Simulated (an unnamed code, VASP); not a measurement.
# Cross-check of ZrO2 between VASP and the unnamed code, part 3 of 3

Wanted: the spread between two codes on one cell, functional and k mesh. The cell is taken from a series of runs on this material, whose earlier steps may have relaxed, scaled, displaced or heated it; both programs get it as it stands.

VASP 6.6.1 and the unnamed code.

So far: The structure; VASP: zone-centre phonons, PBE.

### Step 3. The unnamed code: zone-centre phonons, PBE

Level of this step: the unnamed code beside VASP: Kohn-Sham DFT, plane waves, PBE (unnamed code).

The unnamed code runs on its PAW soft_1 files.

The same cell, functional and mesh now go to the unnamed code, which takes its cutoff from its data sets.

The input, input.yaml:

```yaml
crystal:
  lattice:
    - [3.5845385751, 0.0, 0.0]
    - [0.0, 3.5845385751, 0.0]
    - [0.0, 0.0, 5.1759680597]
  atoms:
    - { symbol: O, position: [0.0, 0.5, 0.2019207464] }
    - { symbol: O, position: [0.0, 0.5, 0.7019207464] }
    - { symbol: O, position: [0.5, 0.0, 0.2980792536] }
    - { symbol: O, position: [0.5, 0.0, 0.7980792536] }
    - { symbol: Zr, position: [0.0, 0.0, 0.0] }
    - { symbol: Zr, position: [0.5, 0.5, 0.5] }
kpoints:
  mp_grid: { grid: [8, 8, 6] }
hamiltonian:
  xc: pbe
  pseudopotentials: { kind: paw, paw: { folder: soft_1 } }
scf:
  occupations: { method: fixed }
output:
  eigenvalues: true
phonons:
  method: dfpt
  dielectric: true
  rigid_motions: translations
```

Command:

```console
> dft run input.yaml --threads 4 --pin off --max-ram 16384MiB --backend cpu --events-out ev --progress --plain --runs-dir out
```

Numbers of over 12 decimals in the logs are rounded to 6 here.

Log:

```text
Engine: dft, aarch64-unknown-linux-gnu
Pseudopotentials: kind: paw
Pseudopotential: O, paw, valence charge 6, recommended cutoff 420 eV (normal), soft_1/O.paw
Pseudopotential: Zr, paw, valence charge 12, recommended cutoff 420 eV (normal), soft_1/Zr.paw
Functional definition: PBE
  parameter kappa = 0.804
  parameter beta = 0.066725
  exchange = pbe_x(kappa = kappa, mu = beta*pi^2/3)
  correlation = pbe_c(beta = beta)
Crystal: 6 atoms, lattice volume = 66.506 Å³
Basis set: ecut = 420 eV, 1277 PW (Γ), exchange–correlation on 48×48×72 points (8 copies of the dense FFT grid, shifted against one another)
Bands: 30, of which v1, the nominal top of the filled ones, is band 24 counted from 1 (23 counted from 0)
Symmetry: 16 space group operations
k-points: 196 of 384 (irreducible under 1 space group operation, time reversal used)
Non-local potential: O, projectors of the file, l = 0: 2, l = 1: 2, l = 2: 1
Non-local potential: Zr, projectors of the file, l = 0: 3, l = 1: 2, l = 2: 2, l = 3: 1
PAW form: soft (Blöchl's): semilocal exchange-correlation on the pseudo side does not see the compensation charge
PAW one-centre angular grid: O, 110 points (default); XC on 64 Gauss nodes
PAW one-centre angular grid: Zr, 590 points (default); XC on 64 Gauss nodes
Initial density: superposition of atomic densities (chi_scale 0.1, normalization cell, long waves kept (reshape's long-wave potential 0.00 eV rms))
Initial wavefunctions: pseudopotential atomic-orbital guess
Functional: x = pbe(κ = 0.804, μ = 0.219515), c = pbe(β = 0.066725)
SCF iter   1: F=—  HF=-10648.069146 eV  |F-HF|=—  |Δ(HF+E_count)|=         —  Δρ=6.06e-2  dr2=2.27e0  ethr=3.10e-3  ⟨swp⟩=4.1  Hψ=21896  notcnv=0  defer=417
preconditioner: auto → Resta (q_TF=auto, 2.584 Å⁻¹)  ε∞=4.2  [insulator: Δε(μ)=4.297 eV  Ē_g=17.000 eV  n_scr=20 (ndim 8)  ℏωp=30.2 eV  f_vac=0.000  ε∞_Penn≈4.2]
SCF iter   2: F=—  HF=-10647.860934 eV  |F-HF|=—  |Δ(HF+E_count)|=   2.08e-1  Δρ=3.44e-2  dr2=5.47e-1  ethr=3.10e-3  ⟨swp⟩=2.3  Hψ=10164  notcnv=0  defer=558
SCF iter   3: F=—  HF=-10647.862377 eV  |F-HF|=—  |Δ(HF+E_count)|=   1.44e-3  Δρ=1.48e-2  dr2=1.75e-1  ethr=1.14e-3  ⟨swp⟩=2.0  Hψ=8236  notcnv=0  defer=661
SCF iter   4: F=—  HF=-10647.853507 eV  |F-HF|=—  |Δ(HF+E_count)|=   8.87e-3  Δρ=3.28e-3  dr2=6.41e-3  ethr=3.64e-4  ⟨swp⟩=2.0  Hψ=9023  notcnv=0  defer=777
SCF iter   5: F=—  HF=-10647.859401 eV  |F-HF|=—  |Δ(HF+E_count)|=   5.89e-3  Δρ=6.37e-4  dr2=2.49e-4  ethr=1.34e-5  ⟨swp⟩=2.0  Hψ=8223  notcnv=0  defer=783
SCF iter   6: F=—  HF=-10647.859791 eV  |F-HF|=—  |Δ(HF+E_count)|=   3.90e-4  Δρ=1.35e-4  dr2=8.82e-6  ethr=5.20e-7  ⟨swp⟩=2.2  Hψ=9346  notcnv=0  defer=782
SCF iter   7: F=—  HF=-10647.859804 eV  |F-HF|=—  |Δ(HF+E_count)|=   1.35e-5  Δρ=1.64e-5  dr2=9.03e-8  ethr=1.84e-8  ⟨swp⟩=2.1  Hψ=9548  notcnv=0  defer=392
SCF iter   8: F=—  HF=-10647.859805 eV  |F-HF|=—  |Δ(HF+E_count)|=   2.08e-7  Δρ=2.15e-6  dr2=1.21e-9  ethr=1.88e-10  ⟨swp⟩=2.0  Hψ=10543  notcnv=0  defer=392
SCF iter   9: F=-10647.859805 eV  HF=-10647.859805 eV  |F-HF|=2.16e-10  |Δ(HF+E_count)|=   6.48e-9  Δρ=4.26e-7  dr2=7.10e-11  ethr=1.00e-12  ⟨swp⟩=12.8  Hψ=35270  notcnv=0
SCF 1 converged in 9 iterations: F = -10647.859805 eV  dr2 = 7.10e-11
  greatest PAW one-centre occupation: 0.997 electrons in one spin orbital (limit 2), on the Zr atom at site 5 (counted from 0), in its partial waves of l = 0
DFPT response loops at Γ: preconditioner auto → none (the input reference at scf.mixing.eps_inf says where Resta's filter doesn't serve); β = 0.50; Broyden in place of MSR1
SCF converged after 9 iterations
Free energy (F): -10647.859805 eV
Harris-Foulkes:  -10647.859805 eV  (|F-HF|=2.16e-10)
Internal energy: -10647.859805 eV  (E = F + TS)
E sigma→0 (E₀):  -10647.859805 eV
Fermi energy:    11.348351 eV
--- Per-component energies (eV) ---
  E_band       = -133.613826
  E_kinetic    = 1314.502519
  E_local      = -2262.574682  (includes V_loc(G=0)·N_el)
  E_nonlocal   = 353.219519
  E_hartree    = 780.081860
  E_xc         = -601.014285
  E_vxc        = -737.945022  (∫ρ·V_xc dr)
  E_paw        = -6577.758969  (= ΣΔE_a)
  E_vpaw       = -360.982978  (= ΣTr[D̂ρ^β])
  E_aug_tail   = 0.003086  (compensation charges beyond the density's cutoff)
  E_ewald      = -3654.318853
  E_smearing   = -0.000000  (= −TS)
  E_closure    = 0.000000  (closes the sum)
  Σ components = -10647.859805   (vs F -10647.859805, Δ=0.00e0)
--- Band table (eV; the first three rows and the last of 196) ---
  k-point 0: bands = [... 20 lower, 10.7656, 11.2314, 11.2506, 11.2506, 15.4280, 15.9504, 16.5747, 16.6797, ... 2 higher]
  k-point 1: bands = [... 20 lower, 10.3469, 10.8197, 11.2720, 11.2720, 15.4989, 16.0600, 16.5791, 16.6045, ... 2 higher]
  k-point 2: bands = [... 20 lower, 10.7167, 10.7167, 11.3151, 11.3151, 15.7004, 16.3197, 16.3275, 16.6598, ... 2 higher]
  k-point 195: bands = [... 20 lower, 9.9639, 9.9639, 11.3266, 11.3266, 16.5931, 16.5931, 17.0094, 17.0094, ... 2 higher]
--- Phonons (Γ-DFPT): 5 representative perturbations + reference, on 196 of 384 k-points (Σ response iterations 17) ---
  k mesh reduced under 1 symmetry operation, with k and −k counted as one. Each operation leaves every solved perturbation unchanged. A smaller set is not considered because the run solves the response to a homogeneous field
  ASR residual: 2.093e-4 → 0.000e0 eV/Å²; symmetrization residual: 4.962e-6 eV/Å²
  ASR residual per site (eV/Å²): 2.03e-4 2.03e-4 2.03e-4 2.03e-4 2.09e-4 2.09e-4
  Γ frequencies (cm⁻¹): 0.00 0.00 0.00 120.95 120.95 136.68 136.68 281.16 310.60 331.61 436.21 436.21 447.07 447.07 592.44 642.55 642.55 649.90
  ε∞ (high-frequency dielectric tensor):
        5.718321     0.000000     0.000000
        0.000000     5.718321     0.000000
        0.000000     0.000000     5.126743
  ε⁰ (static dielectric tensor: ions relaxed, cell fixed):
       62.262549    -0.000000     0.000000
       -0.000000    62.262549     0.000000
        0.000000     0.000000    19.276005
  ε⁰ − ε∞ (ionic part):
       56.544228    -0.000000     0.000000
       -0.000000    56.544228     0.000000
        0.000000     0.000000    14.149262
  softest optical mode at Γ: 120.95 cm⁻¹; the repairs (sum rule, projections) moved no ω² at Γ by more than (2.23 cm⁻¹)²
  Born effective charges Z* (e; rows j = field, columns β = displacement):
    site 0:
        -2.12658    0.00000    0.00000
         0.00000   -3.64682    0.00000
        -0.00000   -0.00000   -2.49537
    site 1:
        -3.64682    0.00000    0.00000
         0.00000   -2.12658    0.00000
         0.00000    0.00000   -2.49537
    site 2:
        -2.12658    0.00000    0.00000
         0.00000   -3.64682    0.00000
         0.00000   -0.00000   -2.49537
    site 3:
        -3.64682    0.00000    0.00000
         0.00000   -2.12658    0.00000
        -0.00000    0.00000   -2.49537
    site 4:
         5.77340    0.00000    0.00000
         0.00000    5.77340    0.00000
         0.00000   -0.00000    4.99075
    site 5:
[...]
Z* charge neutrality: 2.489e-5 e pre-enforcement
  k-mesh period / interband length: 28.7 Å / 1.30 Å = 22.02 at k = (0.0000, 0.0000, 0.0000), direct gap 4.177 eV — 14 or more, which is no proof of convergence
  optical modes at Γ without the LO–TO term, one row a degenerate level:
      ω (cm⁻¹)  modes    IR ((D/Å)²/amu)
[...]
optical modes at Γ + LO–TO along q̂ = [1.0000, 0.0000, 0.0000]:
      ω (cm⁻¹)  modes    IR ((D/Å)²/amu)
[...]
optical modes at Γ + LO–TO along q̂ = [0.0000, 1.0000, 0.0000]:
      ω (cm⁻¹)  modes    IR ((D/Å)²/amu)
[...]
optical modes at Γ + LO–TO along q̂ = [0.0000, 0.0000, 1.0000]:
      ω (cm⁻¹)  modes    IR ((D/Å)²/amu)
[...]
281.16      1             0.0000
        310.60      1             0.0000
        436.21      2            92.0055
        447.07      2             0.0000
        592.44      1             0.0000
        642.55      2             0.0000
        643.00      1            48.5157
        649.90      1             0.0000
```

It took 1.7 min on 4 threads of Arm Neoverse V1, shared host; peak memory 1.7 GiB.

The column dr2 measures how far the density is from self-consistency, as an energy; F and HF (Harris–Foulkes) agree once it is small.

### Step 4. Side by side

Known differences besides the potentials themselves: fixed occupations in the unnamed code, narrow Gaussian smearing in VASP; the cutoff is 420 eV in the unnamed code and 600 eV in VASP. Total energies have different zeros and are not compared.

The two programs side by side:

```
                                     quantity  unnamed  VASP  difference
                                        ε∞ xx    5.72   5.72     +0.00 %
                                        ε∞ yy    5.72   5.72     +0.00 %
                                        ε∞ zz    5.13   5.12     +0.07 %
 Born charge of O1 (mean of the diagonal) (e)   -2.76  -2.75        0.00
Born charge of Zr5 (mean of the diagonal) (e)    5.51   5.51       +0.01
                   optical mode 1 to 2 (cm⁻¹)   121.0  121.3     -0.31 %
                   optical mode 3 to 4 (cm⁻¹)   136.7  139.7     -2.19 %
                        optical mode 5 (cm⁻¹)   281.2  283.6     -0.85 %
                        optical mode 6 (cm⁻¹)   310.6  311.5     -0.28 %
                        optical mode 7 (cm⁻¹)   331.6  335.6     -1.20 %
                   optical mode 8 to 9 (cm⁻¹)   436.2  443.9     -1.72 %
                 optical mode 10 to 11 (cm⁻¹)   447.1  447.7     -0.14 %
                       optical mode 12 (cm⁻¹)   592.4  594.1     -0.27 %
                 optical mode 13 to 14 (cm⁻¹)   642.5  647.5     -0.76 %
                       optical mode 15 (cm⁻¹)   649.9  650.7     -0.12 %
```

Modes are paired by rising frequency, not by their patterns, so a pair may set unlike modes beside each other; they are those without the splitting of longitudinal modes.

### Step 5. What came out

```json
{"r.m.s. difference of the optical zone-centre modes, each program's sorted by frequency (zone-centre phonons, PBE)": "3.8 cm⁻¹", "difference in optical mode 3 to 4 (zone-centre phonons, PBE)": "-2.2 %"}
```

The r.m.s. difference of the optical zone-centre modes, each program's sorted by frequency is 3.8 cm⁻¹ (zone-centre phonons, PBE). Among the rows given in per cent, the largest difference of the zone-centre phonons, PBE pair is in optical mode 3 to 4, -2.2 %. Such differences can come from data sets, numerical settings and the points named under the comparisons, not from the functional's error against experiment.

[Lines on the potential files, build, host, timing and source positions are cut from VASP's logs without a mark.]

[Logs are printed without paths, hosts, clocks, repeated set-up lines and the standing remarks that a program may print on its own settings, such as how far it seeks lower states.]

[Hosts, paths, dates, database ids (printed as entryN), source tags and the programs' standing remarks are cut or masked in the printed files.]

[VASP runs that did not converge can be left out without a line of their own.]
